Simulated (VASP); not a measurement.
# SnF4 (I4/mmm) in VASP: notebook, part 2 of 2

VASP 6.6.1.

### 3 Single point, PBEsol (strain -0.080 along x and y, -0.040 along z)

Contents of INCAR:

```
PREC = Accurate
ENCUT = 520
EDIFF = 1E-6
ISMEAR = 0
SIGMA = 0.05
LREAL = F
LASPH = T
NELM = 60
ALGO = Normal
ISIF = 2
LWAVE = F
LCHARG = F
GGA = PS
NBANDS = 29
```

Contents of KPOINTS:

```
regular mesh
0
Gamma
  8 8 8
```

Contents of POSCAR:

```
SnF4
1.0
   -1.8630000000      1.8630000000      3.8064000000
    1.8630000000     -1.8630000000      3.8064000000
    1.8630000000      1.8630000000     -3.8064000000
Sn F
1 4
Direct
    0.0000000000      0.0000000000      0.0000000000
    0.2370000000      0.2370000000      0.0000000000
    0.7630000000      0.7630000000      0.0000000000
    0.5000000000      0.0000000000      0.5000000000
    0.0000000000      0.5000000000      0.5000000000
```

Potentials or basis: VASP PAW PBE potentials, release 64 (Sn_d, F).

Command:

```sh
$ cat potpaw_PBE.64/Sn_d/POTCAR potpaw_PBE.64/F/POTCAR > POTCAR
$ mpirun -np 1 vasp_std > vasp.out
```

OUTCAR:

```text
PREC = Accurate
   ENCUT = 520
   EDIFF = 1E-6
   ISMEAR = 0
   LREAL = F
   LASPH = T
   NELM = 60
   ISIF = 2
   GGA = PS

 ion  position               nearest neighbor table
   1  0.000  0.000  0.000-   2 1.80   3 1.80   4 1.86   5 1.86   5 1.86   4 1.86
   2  0.237  0.237  0.000-   1 1.80
   3  0.763  0.763  0.000-   1 1.80
   4  0.500  0.000  0.500-   1 1.86   1 1.86
   5  0.000  0.500  0.500-   1 1.86   1 1.86

  LATTYP: Found a body centered tetragonal cell.
 ALAT       =     3.7260000000
 C/A-ratio  =     2.0431561997

  Lattice vectors:

 A1 = (  -1.8630000000,   1.8630000000,   3.8064000000)
 A2 = (   1.8630000000,  -1.8630000000,   3.8064000000)
 A3 = (   1.8630000000,   1.8630000000,  -3.8064000000)

Analysis of symmetry for initial positions (statically):
=====================================================================
 Subroutine PRICEL returns:
 Original cell was already a primitive cell.

 Routine SETGRP: Setting up the symmetry group for a
 body centered tetragonal supercell.

 Subroutine GETGRP returns: Found 16 space group operations
 (whereof 16 operations were pure point group operations)
 out of a pool of 16 trial point group operations.

The static configuration has the point symmetry D_4h.

Analysis of symmetry for dynamics (positions and initial velocities):
=====================================================================
 Subroutine PRICEL returns:
 Original cell was already a primitive cell.

 Routine SETGRP: Setting up the symmetry group for a
 body centered tetragonal supercell.

 Subroutine GETGRP returns: Found 16 space group operations
 (whereof 16 operations were pure point group operations)
 out of a pool of 16 trial point group operations.

The dynamic configuration has the point symmetry D_4h.

 Subroutine INISYM returns: Found 16 space group operations
 (whereof 16 operations are pure point group operations),
 and found     1 'primitive' translations

----------------------------------------------------------------------------------------

                                     Primitive cell

  volume of cell :      52.8445

  direct lattice vectors                    reciprocal lattice vectors
    -1.863000000  1.863000000  3.806400000     0.000000000  0.268384326  0.131357713
     1.863000000 -1.863000000  3.806400000     0.268384326  0.000000000  0.131357713
     1.863000000  1.863000000 -3.806400000     0.268384326  0.268384326  0.000000000

  length of vectors
     4.629278449  4.629278449  4.629278449     0.298805950  0.298805950  0.379552754

  position of ions in fractional coordinates (direct lattice)
     0.000000000  0.000000000  0.000000000
     0.237000000  0.237000000  0.000000000
     0.763000000  0.763000000  0.000000000
     0.500000000  0.000000000  0.500000000
     0.000000000  0.500000000  0.500000000

  ion indices of the primitive-cell ions
   primitive index   ion index
                 1           1
                 2           2
                 3           3
                 4           4
                 5           5

----------------------------------------------------------------------------------------

 KPOINTS: regular mesh

Automatic generation of k-mesh.
 Grid dimensions read from file:
 generate k-points for:    8    8    8

 Generating k-lattice:

  Cartesian coordinates                     Fractional coordinates (reciprocal lattice)
     0.000000000  0.033548041  0.016419714     0.125000000  0.000000000 -0.000000000
     0.033548041  0.000000000  0.016419714     0.000000000  0.125000000 -0.000000000
     0.033548041  0.033548041  0.000000000     0.000000000  0.000000000  0.125000000

  Length of vectors
     0.037350744  0.037350744  0.047444094

  Shift w.r.t. Gamma in fractional coordinates (k-lattice)
     0.000000000  0.000000000  0.000000000

 Subroutine IBZKPT returns following result:
 ===========================================

 Found     59 irreducible k-points:

 Following reciprocal coordinates:
            Coordinates               Weight
  0.000000  0.000000  0.000000      1.000000
  0.125000  0.000000  0.000000      8.000000
  0.250000  0.000000  0.000000      8.000000
  0.375000  0.000000  0.000000      8.000000
  0.500000  0.000000  0.000000      4.000000
  0.125000  0.125000  0.000000      8.000000
[... 16 lines left out ...]
  0.250000  0.125000  0.125000     16.000000
  0.375000  0.125000  0.125000      8.000000
 [... further k-points ...]
   k-points           NKPTS =     59   k-points in BZ     NKDIM =     59   number of bands    NBANDS=     29
   number of dos      NEDOS =    301   number of ions     NIONS =      5
   total plane-waves  NPLWV =  46656
   dimension x,y,z NGX =    36 NGY =   36 NGZ =   36
   dimension x,y,z NGXF=    72 NGYF=   72 NGZF=   72
   ions per type =               1   4
   NGX,Y,Z   is equivalent  to a cutoff of  12.93, 12.93, 12.93 a.u.
   NGXF,Y,Z  is equivalent  to a cutoff of  25.86, 25.86, 25.86 a.u.
 SYSTEM =  unknown system
   PREC   = accura    normal or accurate (medium, high low for compatibility)
   ISTART =      0    job   : 0-new  1-cont  2-samecut
   ICHARG =      2    charge: 1-file 2-atom 10-const
   ISPIN  =      1    spin polarized calculation?
   LNONCOLLINEAR =      F non collinear calculations
   LSORBIT =      F    spin-orbit coupling
   LASPH  =      T    aspherical Exc in radial PAW
   ENCUT  =  520.0 eV  38.22 Ry    6.18 a.u.   8.61  8.61  8.61*2*pi/ulx,y,z
   NELM   =     60;   NELMIN=  2; NELMDL= -5     # of ELM steps
   EDIFF  = 0.1E-05   stopping-criterion for ELM
   LREAL  =      F    real-space projection
[... 7 lines left out ...]
   TEBEG  =    0.0;   TEEND  =   0.0 temperature during run
   PSTRESS=    0.0 pullay stress
   NELECT =      42.0000    total number of electrons
   NUPDOWN=      -1.0000    fix difference up-down
   EMIN   =  10.00;   EMAX   =-10.00  energy-range for DOS
   EFERMI =   0.00;   METHOD = LEGACY
   ISMEAR =     0;   SIGMA  =   0.05  broadening in eV -4-tet -1-fermi 0-gaus
   EFERMI_NEDOS =   21; number of points for ismear=-14 and -15
   IALGO  =     38    algorithm
   IMIX   =      4    mixing-type and parameters
     AMIX     =   0.40;   BMIX     =  1.00
     AMIX_MAG =   1.60;   BMIX_MAG =  1.00
  volume/ion in A,a.u.               =      10.57        71.32
  Fermi-wavevector in a.u.,A,eV,Ry     =   1.516438  2.865652 31.287727  2.299583
  Thomas-Fermi vector in A             =   2.625827
   LORBIT       =      0    0 simple, 1 ext, 2 COOP (PROOUT), +10 PAW based schemes
   GGA     = PS    functional components
   LHFCALC =     F    Hartree Fock is set to
   AEXX    =    0.0000 exact exchange contribution
   IVDW    =     0    specifies the selected vdW correction
   LEPSILON=     F    determine dielectric tensor
   LRPA    =     F    only Hartree local field effects (RPA)
 non-spin polarized calculation
 Gauss-broadening in eV      SIGMA  =   0.05
  energy-cutoff  :      520.00
  volume of cell :       52.84
 maximum number of plane-waves:      1434
 NGX is ok and might be reduce to    36
   NGX = 17   NGY = 17   NGZ = 17

 number of electron      42.0000002 magnetization

 Free energy of the ion-electron system (eV)
  ---------------------------------------------------
  ext. energy  EPLUGINS =         0.00000000
  ---------------------------------------------------
  free energy    TOTEN  =       -21.95654120 eV

  energy without entropy =      -21.95654120  energy(sigma->0) =      -21.95654120

 E-fermi :   2.7213     XC(G=0): -11.1047

 val. band max:        2.3989533146   @ k =   0.5000   0.5000   0.0000
 cond. band min:       7.2756622237   @ k =   0.0000   0.0000   0.0000
 fundamental gap:      4.8767089091
 Fermi energy:         2.7212772244

 k-point     1 :       0.0000    0.0000    0.0000
  band No.  band energies     occupation
      1     -21.8778      2.00000
      2     -21.8297      2.00000
      3     -19.9076      2.00000
      4     -17.7808      2.00000
      5     -16.4093      2.00000
      6     -16.2572      2.00000
[... 21 lines left out ...]
     28      18.8373      0.00000
     29      19.7422      0.00000
[... 705 lines left out ...]
 k-point    24 :       0.3750    0.1250    0.1250
  band No.  band energies     occupation
      1     -21.3722      2.00000
      2     -20.7434      2.00000
      3     -19.7005      2.00000
      4     -18.0938      2.00000
      5     -16.7576      2.00000
      6     -16.5103      2.00000
[... 21 lines left out ...]
     28      19.4417      0.00000
     29      19.7321      0.00000

 [... further k-points ...]
[... 5 lines left out ...]
  --------------------------------------------------------------------------------------
  -------------------------------------------------------------------------------------
  Total       17.7376438     17.7376438     14.0532793      0.0000000      0.0000000      0.0000000
  in kB      537.7821535    537.7821535    426.0770409      0.0000000      0.0000000      0.0000000
  external PRESSURE =     500.5471159 kB  Pullay stress =       0.0000000 kB

 VOLUME and BASIS-vectors are now :
 -----------------------------------------------------------------------------
  energy-cutoff  :      520.00
  volume of cell :       52.84
      direct lattice vectors                 reciprocal lattice vectors
    -1.863000000  1.863000000  3.806400000     0.000000000  0.268384326  0.131357713
     1.863000000 -1.863000000  3.806400000     0.268384326  0.000000000  0.131357713
     1.863000000  1.863000000 -3.806400000     0.268384326  0.268384326  0.000000000

 POSITION                                       TOTAL-FORCE (eV/Angst)
 -----------------------------------------------------------------------------------
      0.00000      0.00000      0.00000         0.000000      0.000000      0.000000
      0.00000      0.00000      1.80423        -0.000000     -0.000000      3.621496
      0.00000      0.00000      5.80857         0.000000      0.000000     -3.621496
      0.00000      1.86300      0.00000         0.000000      0.000000      0.000000
      1.86300      0.00000      0.00000         0.000000      0.000000      0.000000
 -----------------------------------------------------------------------------------
    total drift:                                0.000000      0.000000     -0.000000

  FREE ENERGIE OF THE ION-ELECTRON SYSTEM (eV)
  ---------------------------------------------------
  free  energy   TOTEN  =       -21.9565412048 eV

  energy  without entropy=      -21.9565412048  energy(sigma->0) =      -21.95654120
```

stdout:

```text
POSCAR found type information on POSCAR SnF
 POSCAR found :  2 types and       5 ions
 scaLAPACK will be used
 -----------------------------------------------------------------------------
|                                                                             |
|                                                                             |
|     You enforced a specific xc type in the INCAR file but a different       |
|     I HOPE YOU KNOW WHAT YOU ARE DOING!                                     |
|                                                                             |
 -----------------------------------------------------------------------------

 LDA part: xc-table for (Slater+PW92), standard interpolation
 POSCAR, INCAR and KPOINTS ok, starting setup
 FFT: planning ... GRIDC
 FFT: planning ... GRID_SOFT
 FFT: planning ... GRID
 WAVECAR not read
 entering main loop
```

It took 1.8 min on 1 thread of Intel Xeon 6975P-C, shared host; peak memory 0.24 GiB.

Results:

- Free energy: -21.9565 eV
- Pressure: 50.1 GPa
- Largest force: 3.621 eV/Å
- Band gap on the k mesh: 4.88 eV, indirect (least direct gap 5.26 eV)

Forces on the atoms (eV/Å):
```
Sn   0.000  0.000  0.000
F    0.000  0.000  3.621
F    0.000  0.000 -3.621
F    0.000  0.000  0.000
F    0.000  0.000  0.000
```

Caveat: the cell differs from its parent crystal (strain -0.080 along x and y, -0.040 along z); the PAW data sets were made with another functional, which shifts forces and pressure a little; spin-orbit coupling is left out, which moves the levels of the heavy elements.

### 4 Single point, PBEsol (strain -0.080 along x and y, +0.000 along z)

Contents of INCAR:

```
SYSTEM = SnF4
PREC = Accurate ; ENCUT = 520
EDIFF = 1E-7 ; ISMEAR = 0
SIGMA = 0.05 ; LREAL = .False.
LASPH = .True. ; NELM = 60
ALGO = Normal ; ISIF = 2
LWAVE = .False. ; LCHARG = .False.
GGA = PS ; NBANDS = 29
```

Contents of KPOINTS:

```
Automatic mesh
0
Gamma
  8 8 8
  0 0 0
```

Edit POSCAR of step 3 so:

```diff
@@ -2,5 +2,5 @@
 1.0
-   -1.8630000000      1.8630000000      3.8064000000
-    1.8630000000     -1.8630000000      3.8064000000
-    1.8630000000      1.8630000000     -3.8064000000
+   -1.8630000000      1.8630000000      3.9650000000
+    1.8630000000     -1.8630000000      3.9650000000
+    1.8630000000      1.8630000000     -3.9650000000
 Sn F
```

Command:

```sh
$ cat potpaw_PBE.64/Sn_d/POTCAR potpaw_PBE.64/F/POTCAR > POTCAR
$ mpirun -np 1 vasp_std > vasp.out
```

Run time: 1.9 min. Hardware: 1 thread of Intel Xeon 6975P-C, shared host; peak memory 0.25 GiB.

The run converged. Its results:

| Quantity | Value |
| --- | --- |
| Free energy | -22.3267 eV |
| Pressure | 37.1 GPa |
| Largest force | 1.099 eV/Å |
| Band gap on the k mesh | 3.89 eV, indirect (least direct gap 4.23 eV) |

Forces on the atoms (eV/Å):
```
Sn   0.000  0.000  0.000
F    0.000  0.000  1.099
F    0.000  0.000 -1.099
F    0.000  0.000  0.000
F    0.000  0.000  0.000
```

Stress tensor (GPa, compression positive):
```
49.79  0.00  0.00
 0.00 49.79  0.00
 0.00  0.00 11.81
```

Levels at points of the mesh, in eV from the valence-band top:
```tsv
k point	band 19	band 20	band 21	band 22	band 23	band 24
(0.00, 0.00, 0.00)	-1.85	-0.33	-0.33	3.89	11.76	13.86
(0.50, 0.00, 0.00)	-1.16	-1.02	-1.02	7.27	10.09	12.11
(0.50, 0.50, 0.00)	-1.34	-0.26	0.00	9.39	9.41	10.33
(0.50, 0.50, 0.50)	-1.78	-0.22	-0.22	5.47	10.46	11.87
```

Caveat: the cell differs from its parent crystal (strain -0.080 along x and y, +0.000 along z); the PAW data sets were made with another functional, which shifts forces and pressure a little; spin-orbit coupling is left out, which moves the levels of the heavy elements.

### 5 Overview

```tsv
cell	gap on the mesh (eV)	pressure (GPa)	largest force (eV/Å)
a = 4.500 Å, angles 131.1, 131.1, 71.7°, 5 atoms	5.93	67.7	7.15
a = 4.629 Å, angles 132.5, 132.5, 69.4°, 5 atoms	4.88	50.1	3.62
a = 4.761 Å, angles 133.9, 133.9, 67.2°, 5 atoms	3.89	37.1	1.10
```

Alike in all rows: task single point; level PBEsol; potentials or basis VASP PAW PBE potentials, release 64 (Sn_d, F); no spin polarisation; k mesh 8 × 8 × 8; cutoff (eV) 520; smearing gaussian 0.05 eV.

Caveats: the PAW data sets were made with another functional, which shifts forces and pressure a little; spin-orbit coupling is left out, which moves the levels of the heavy elements.

Total energies depend on the potentials used, so only differences within one code and one set of settings carry meaning.
